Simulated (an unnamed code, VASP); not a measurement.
# Nb4AgP4O20 (start site: Ag_i hop between voids (2.8 A)) in two plane-wave programs

One calculation is typed for both programs; each brings its own data sets. How far apart do they land? The cell is taken from a series of runs on this material, whose earlier steps may have relaxed, scaled, displaced or heated it; both programs get it as it stands.

Program: the unnamed code. Level of theory: plane waves, with VASP 6.6.1 beside it; HSE06. Results are calculated unless marked as measured.

In doubt: the hybrid run may have settled on a false gap or state, so the values of those runs are not to be relied on.

## 1. The structure

The cell holds 29 atoms: 4 Nb, 4 P, 20 O and 1 Ag. Its edges and angles: a = 7.627 Å, b = 7.627 Å, c = 9.120 Å, α = 53.3°, β = 53.3°, γ = 73.4°. It derives from NbPO5 (NbPO5 (P4/n)). Nearest the centre at fractional (0.304, 0.607, 0.676): O9 at 1.57 Å, Ag29 at 1.60 Å, O28 at 1.72 Å, Nb1 at 1.99 Å, O13 at 2.28 Å, P7 at 2.51 Å, O27 at 2.55 Å, O15 at 2.70 Å.

## 2. The unnamed code: single point, HSE06

The unnamed code runs on its default PAW (the set named soft_2) files.

With cell and atoms fixed, the geometry can't cause a difference; cores, projectors, grids and the points listed under the comparison can.

input.yaml

```yaml
crystal:
  lattice:
    - [0.0, 6.44848989, 4.07209015]
    - [6.44848989, 0.0, 4.07209015]
    - [6.44848989, 6.44848989, 0.0]
  atoms:
    - { symbol: Nb, position: [0.34222341, 0.88316003, 0.6363989] }
    - { symbol: Nb, position: [0.84429846, 0.35968939, 0.14707275] }
    - { symbol: Nb, position: [0.1517277, 0.64202765, 0.35234179] }
    - { symbol: Nb, position: [0.66117067, 0.12493988, 0.85605562] }
    - { symbol: P, position: [0.24426804, 0.24673149, 0.25597738] }
    - { symbol: P, position: [0.75451119, 0.75169302, 0.74397746] }
    - { symbol: P, position: [0.24396215, 0.24693181, 0.75121801] }
    - { symbol: P, position: [0.75529741, 0.75185025, 0.24754351] }
    - { symbol: O, position: [0.12912072, 0.65520824, 0.85741259] }
    - { symbol: O, position: [0.62070356, 0.14998264, 0.36436729] }
    - { symbol: O, position: [0.36445384, 0.86175575, 0.13594507] }
    - { symbol: O, position: [0.85292846, 0.36611316, 0.63891158] }
    - { symbol: O, position: [0.26688741, 0.45739145, 0.541369] }
    - { symbol: O, position: [0.78166847, 0.95256778, 0.03453953] }
    - { symbol: O, position: [0.46026848, 0.21915388, 0.73730989] }
    - { symbol: O, position: [0.95804695, 0.75478923, 0.24256466] }
    - { symbol: O, position: [0.26742448, 0.45561904, 0.23457773] }
    - { symbol: O, position: [0.78248516, 0.95139061, 0.7305056] }
    - { symbol: O, position: [0.46060536, 0.22048041, 0.08011511] }
    - { symbol: O, position: [0.95603671, 0.75517098, 0.54237902] }
    - { symbol: O, position: [0.20418739, 0.0463884, 0.4753904] }
    - { symbol: O, position: [0.73352781, 0.543384, 0.95383719] }
    - { symbol: O, position: [0.04823837, 0.25207118, 0.24759001] }
    - { symbol: O, position: [0.54485097, 0.76715493, 0.75010753] }
    - { symbol: O, position: [0.20292783, 0.04873754, 0.76985419] }
    - { symbol: O, position: [0.73294369, 0.54420147, 0.26676439] }
    - { symbol: O, position: [0.0480495, 0.25120174, 0.95103951] }
    - { symbol: O, position: [0.54677642, 0.76692969, 0.43659199] }
    - { symbol: Ag, position: [0.43359345, 0.47425229, 0.79478668] }
basis:
  ecutwfc: 420
  xc_grid: 2
hamiltonian:
  xc: hse06
kpoints:
  mp_grid: { grid: [1, 1, 1] }
magnetization:
  spin_polarized: true
  initial_magnetization: 1
  spin_locking: { lock_magnetization: hard }
scf:
  occupations: { method: fixed }
  max_iter: 100
output:
  forces: true
  eigenvalues: true
checkpoint:
  write: "../q0_M1.start.hse06.run"
  compress: false
  write_wavefunctions: false
  write_every: 100000
```

On the command line:

```sh
$ dft run input.yaml --threads 4 --pin off --max-ram 7536MiB --backend cpu --events-out ev --progress --plain --runs-dir out
```

Numbers of over 12 decimals in the logs are rounded to 6 here.

The program printed:

```text
exact exchange: scf.exx.singularity resolves to wigner_seitz, which cuts the screened interaction at the faces of the exchange supercell's Wigner-Seitz cell, so that each pair interacts once, at the shortest of its separations (the periodic images that this leaves out come, for a point-like exchange hole, to about 0.122 eV on a filled level). The cut falls within the interaction's reach, and what an exchange supercel [...]
Engine: dft, aarch64-unknown-linux-gnu
Pseudopotentials: kind: paw
Pseudopotential: Nb, paw, valence charge 13, recommended cutoff 420 eV (normal), Nb.paw
Pseudopotential: P, paw, valence charge 5, recommended cutoff 420 eV (normal), P.paw
Pseudopotential: O, paw, valence charge 6, recommended cutoff 420 eV (normal), O.paw
Pseudopotential: Ag, paw, valence charge 19, recommended cutoff 420 eV (normal), Ag.paw
Functional definition: HSE06
  parameter a = 0.25
  parameter omega = 0.11/bohr
  exchange = pbe_x - a*pbe_x_sr(omega) + a*exact_x_sr(omega)
  correlation = pbe_c
davidson cushion auto → on  (no smearing: the cushion is to keep the highest requested band from converging to the state above it; pin scf.eigensolver.cushion to override)
Crystal: 29 atoms, lattice volume = 338.660 Å³
Basis set: ecut = 420 eV, 6633 PW (Γ), exchange–correlation on 108×108×128 points (8 copies of the dense FFT grid, shifted against one another)
Bands: 135, of which v1, the nominal top of the filled ones, is band 106 counted from 1 (105 counted from 0)
Symmetry: 1 space group operations
Space group: P1 (ITA 1), of the structure as read, at distance tolerance 7.0e-5 Å
Magnetic group: BNS 1.1 (UNI 1), of the structure as read, at distance tolerance 7.0e-5 Å
k-points: 1
Non-local potential: Nb, projectors of the file, l = 0: 3, l = 1: 2, l = 2: 2, l = 3: 1
Non-local potential: P, projectors of the file, l = 0: 2, l = 1: 2, l = 2: 2
Non-local potential: O, projectors of the file, l = 0: 2, l = 1: 2, l = 2: 1
Non-local potential: Ag, projectors of the file, l = 0: 3, l = 1: 2, l = 2: 2, l = 3: 1
PAW form: soft (Blöchl's): semilocal exchange-correlation on the pseudo side does not see the compensation charge
PAW frozen core: Nb, regenerated for the run's functional, and the local potential with it (the file was generated under x = pbe(κ = 0.804, μ = 0.219515), c = pbe(β = 0.066725))
PAW frozen core: P, regenerated for the run's functional, and the local potential with it (the file was generated under x = pbe(κ = 0.804, μ = 0.219515), c = pbe(β = 0.066725))
PAW frozen core: O, regenerated for the run's functional, and the local potential with it (the file was generated under x = pbe(κ = 0.804, μ = 0.219515), c = pbe(β = 0.066725))
PAW frozen core: Ag, regenerated for the run's functional, and the local potential with it (the file was generated under x = pbe(κ = 0.804, μ = 0.219515), c = pbe(β = 0.066725))
PAW one-centre angular grid: Nb, 590 points (default); XC on 64 Gauss nodes
PAW one-centre angular grid: P, 110 points (default); XC on 64 Gauss nodes
PAW one-centre angular grid: O, 110 points (default); XC on 96 Gauss nodes
PAW one-centre angular grid: Ag, 590 points (default); XC on 96 Gauss nodes
Initial density: superposition of atomic densities (chi_scale 0.1, normalization cell, long waves kept (reshape's long-wave potential 0.26 eV rms))
Starting moments: Σ|m| = 1 μB on 29 of 29 sites
Initial wavefunctions: pseudopotential atomic-orbital guess
Functional: x = pbe(κ = 0.804, μ = 0.219515), c = pbe(β = 0.066725), warm-up for x = pbe(κ = 0.804, μ = 0.219515) + 0.25 (exact − pbe) at short range (hse, ω = 0.207870 Å⁻¹), c = pbe(β = 0.066725); HSE06 as pw.x's `hse` composes it (authors' and Libxc's form: `xc: wpbeh`)
iter 1 solved again at ethr=2.26e-2 eV; its pass at ethr=1.00e-1 eV (dr2=4.77e1 eV) is discarded
[...]
preconditioner: auto → none  [insulator: Δε(μ)=0.570 eV  Ē_g=15.764 eV  n_scr=86 (ndim 8)  ℏωp=26.4 eV  f_vac=0.074]
SCF iter   2: F=—  HF=-40196.252775 eV  |F-HF|=—  |Δ(HF+E_count)|=   6.71e-9  Δρ=2.24e-6 (↑2.24e-6 ↓6.11e-7)  dr2=1.87e-8  dr2_m=4.80e-9  M=1.000 μB ∫|m|=1.171 μB  β_m=0.65  ethr=7.94e-12  ⟨swp⟩=6.5  Hψ=687  notcnv=0  defer=2
SCF iter   3: F=—  HF=-40196.252775 eV  |F-HF|=—  |Δ(HF+E_count)|=   5.97e-9  Δρ=8.26e-7 (↑7.79e-7 ↓8.26e-7)  dr2=2.49e-8  dr2_m=1.72e-10  M=1.000 μB ∫|m|=1.171 μB  β_m=0.53  ethr=8.12e-12 (applied; sched 6.67e-12)  ⟨swp⟩=6.0  Hψ=836  notcnv=0  defer=2
SCF iter   4: F=—  HF=-40196.252775 eV  |F-HF|=—  |Δ(HF+E_count)|=   4.23e-9  Δρ=9.94e-7 (↑9.94e-7 ↓2.81e-7)  dr2=4.27e-9  dr2_m=1.06e-9  M=1.000 μB ∫|m|=1.171 μB  β_m=0.56  ethr=6.67e-12 (applied; sched 6.67e-12)  ⟨swp⟩=6.0  Hψ=689  notcnv=0  defer=2
SCF iter   5: F=—  HF=-40196.252775 eV  |F-HF|=—  |Δ(HF+E_count)|=   1.52e-9  Δρ=7.16e-7 (↑7.16e-7 ↓3.12e-7)  dr2=4.59e-9  dr2_m=4.97e-10  M=1.000 μB ∫|m|=1.171 μB  β_m=0.48  ethr=6.07e-12 (applied; sched 1.39e-12)  ⟨swp⟩=4.5  Hψ=615  notcnv=0  defer=5
SCF iter   6: F=—  HF=-40196.252775 eV  |F-HF|=—  |Δ(HF+E_count)|=  2.76e-10  Δρ=3.33e-7 (↑3.33e-7 ↓1.50e-7)  dr2=1.01e-9  dr2_m=1.28e-10  M=1.000 μB ∫|m|=1.171 μB  β_m=0.53  ethr=6.13e-12 (applied; sched 1.39e-12)  ⟨swp⟩=6.0  Hψ=630  notcnv=0  defer=2
SCF iter   7: F=-40196.252775 eV  HF=-40196.252775 eV  |F-HF|=4.37e-11  |Δ(HF+E_count)|=  1.16e-10  Δρ=1.35e-7 (↑1.35e-7 ↓7.60e-8)  dr2=7.19e-11  dr2_m=2.62e-11  M=1.000 μB ∫|m|=1.171 μB  ethr=6.09e-12 (applied; sched 1.00e-12)  ⟨swp⟩=9.5  Hψ=628  notcnv=0
SCF 4 converged in 7 iterations: F = -40196.252775 eV  dr2 = 7.19e-11
  Residual-converged pass: ⟨swp⟩=3.0  Hψ=552  notcnv=0  max |occ|·‖R‖ = 2.7e-7 eV (tolerance 2.7e-7 eV)  dr2=7.02e-11  dr2_m=2.65e-11  dr2_onsite=6.70e-12  max |Δocc| = 0.0e0
hybrid outer 3: dexx = +4.887e-8 eV, tail = 3.01e-10 eV, Δε = 4.94e-4 eV (about 4.76e-5 eV left of the loop's levels), ΔF = 5.88e-4 eV/Å (tail 1.14e-4)
this state was not tested for a lower state beside it, because the functional holds exact exchange (a hybrid, or Hartree-Fock), whose exchange loop this test does not read (fock_operator); the stability check (scf.self_checks: high) cannot read this state: a pseudopotential is PAW: the check reads norm-conserving sets alone
hybrid SCF converged: 3 outer / 29 inner (+20 warm-up), last move |dexx| = 4.89e-8 eV, tail = 3.01e-10 eV
Magnetization: 1.0000 μB (106.0000 up, 105.0000 down)
Absolute magnetization: 1.1799 μB (∫|ρ↑−ρ↓|, with the PAW one-centre terms)
Spin contamination: 0.0046 ħ² per cell (⟨S²⟩ above its minimum at these occupations)
Per-site moments (μB) at R_I (Å): [(0.019005, 0.741384), (0.024141, 0.728306), (0.014085, 0.726529), (0.302450, 0.733131), (0.00173736, 0.627072), (0.00153353, 0.626994), (0.00171925, 0.627018), (0.00153458, 0.626920), (-0.000666033, 0.741384), (-0.00290737, 0.728306), (-0.00330557, 0.726529), (-0.031581, 0.733131), (-0.00132172, 0.633176), (0.012314, 0.626920), (0.013290, 0.634376), (-0.00172654, 0.629406), (-0.0014 [...]
Free energy (F): -40196.252775 eV
Frozen-core exchange: fock
Harris-Foulkes:  -40196.252775 eV  (|F-HF|=4.37e-11)
Internal energy: -40196.252775 eV  (E = F + TS)
E sigma→0 (E₀):  -40196.252775 eV
Fermi energy:    9.815510 (↑ 9.815510, ↓ 6.722295) eV
--- Per-component energies (eV) ---
  E_band       = -1786.281496
  E_kinetic    = 5986.059865
  E_local      = -15948.095443  (includes V_loc(G=0)·N_el)
  E_nonlocal   = 1598.950588
  E_hartree    = 5914.900426
  E_xc         = -2100.352702
  E_vxc        = -2565.423890  (∫ρ·V_xc dr)
  E_exx        = -654.245710  (= α·E_x^exact, valence–valence)
  E_paw        = -21518.084061  (= ΣΔE_a)
  E_vpaw       = -1379.132143  (= ΣTr[D̂ρ^β])
  E_aug_tail   = 0.049906  (compensation charges beyond the density's cutoff)
  E_ewald      = -13472.350707
  E_core_change = -3.084938  (= ΣΔE_core)
  E_smearing   = -0.000000  (= −TS)
  E_closure    = 0.000001  (closes the sum)
  Σ components = -40196.252775   (vs F -40196.252775, Δ=-7.28e-12)
--- Forces (eV/Å), atoms counted from 1 ---
  atom   1  Nb     0.28937608    -0.29326644    -0.61577364
  atom   2  Nb     0.18821787    -0.18749667    -0.52052428
  atom   3  Nb     0.05126409    -0.05620555     0.29229948
  atom   4  Nb     0.17663565    -0.19510957     0.72477171
  atom   5  P     -0.61358049     0.20019232     0.62901497
  atom   6  P      0.78918591     0.00656463     0.91738496
  atom   7  P     -0.20143294     0.60045537     0.62898994
  atom   8  P      0.01085267    -0.78393367     0.91152720
  atom   9  O      0.10505929    -0.10987289     0.92770137
  atom  10  O     -0.03640812     0.02573814     0.88414744
  atom  11  O     -0.01935185     0.02053113    -1.22860684
  atom  12  O      0.06380503    -0.05636458     0.25763650
  atom  13  O      0.03146091     0.23996715    -0.38372430
  atom  14  O      0.02205969     1.65600300    -0.94005917
  atom  15  O      0.01365556    -1.51157903    -0.81196359
  atom  16  O      0.03039255    -0.19879398    -0.29955006
  atom  17  O     -0.24352477    -0.03493978    -0.38483164
  atom  18  O     -1.66173894    -0.03443201    -0.94446482
  atom  19  O      1.51735947    -0.01076341    -0.80665241
  atom  20  O      0.20037365    -0.02753022    -0.29823244
  atom  21  O     -0.02891415     0.45495378     0.15746281
  atom  22  O     -0.06341979     0.23235375     0.06987706
  atom  23  O      0.02026153    -0.04886240     0.12272809
  atom  24  O     -0.11573978    -0.05363171     0.09902479
  atom  25  O     -0.45644182     0.05592391     0.15869648
  atom  26  O     -0.22934052     0.07099377     0.07566008
  atom  27  O      0.05957274    -0.01073539     0.12384390
  atom  28  O      0.04724942     0.10899469     0.09707984
  atom  29  Ag     0.05311615    -0.05918559     0.15654914
  max |Σ_I F_I| component: 3.13e-5 eV/Å
--- Band table (eV) ---
  k-point 0 ↑: bands = [... 102 lower, 5.4363, 6.1481, 6.6596, 9.8155, 10.3858, 10.5757, 10.9202, 10.9561, ... 25 higher]
  k-point 0 ↓: bands = [... 102 lower, 5.4335, 6.1724, 6.7223, 10.5150, 10.7202, 10.9587, 10.9819, 11.1535, ... 25 higher]
```

Run time: 54 s. Hardware: 4 threads of Arm Neoverse V2, shared host.

Reading the cycles: dr2 is the Hartree energy of the density residual (eV), the measure of convergence; HF is the Harris–Foulkes estimate of the energy, which meets the free energy F at convergence.

(Part 1 of 2 ends here.)

[Lines on the potential files, build, host, timing and source positions are cut from VASP's logs without a mark.]

[Logs are printed without paths, hosts, clocks, repeated set-up lines and the standing remarks that a program may print on its own settings, such as how far it seeks lower states.]

[Hosts, paths, dates, database ids (printed as entryN), source tags and the programs' standing remarks are cut or masked in the printed files.]

[VASP runs that did not converge can be left out without a line of their own.]
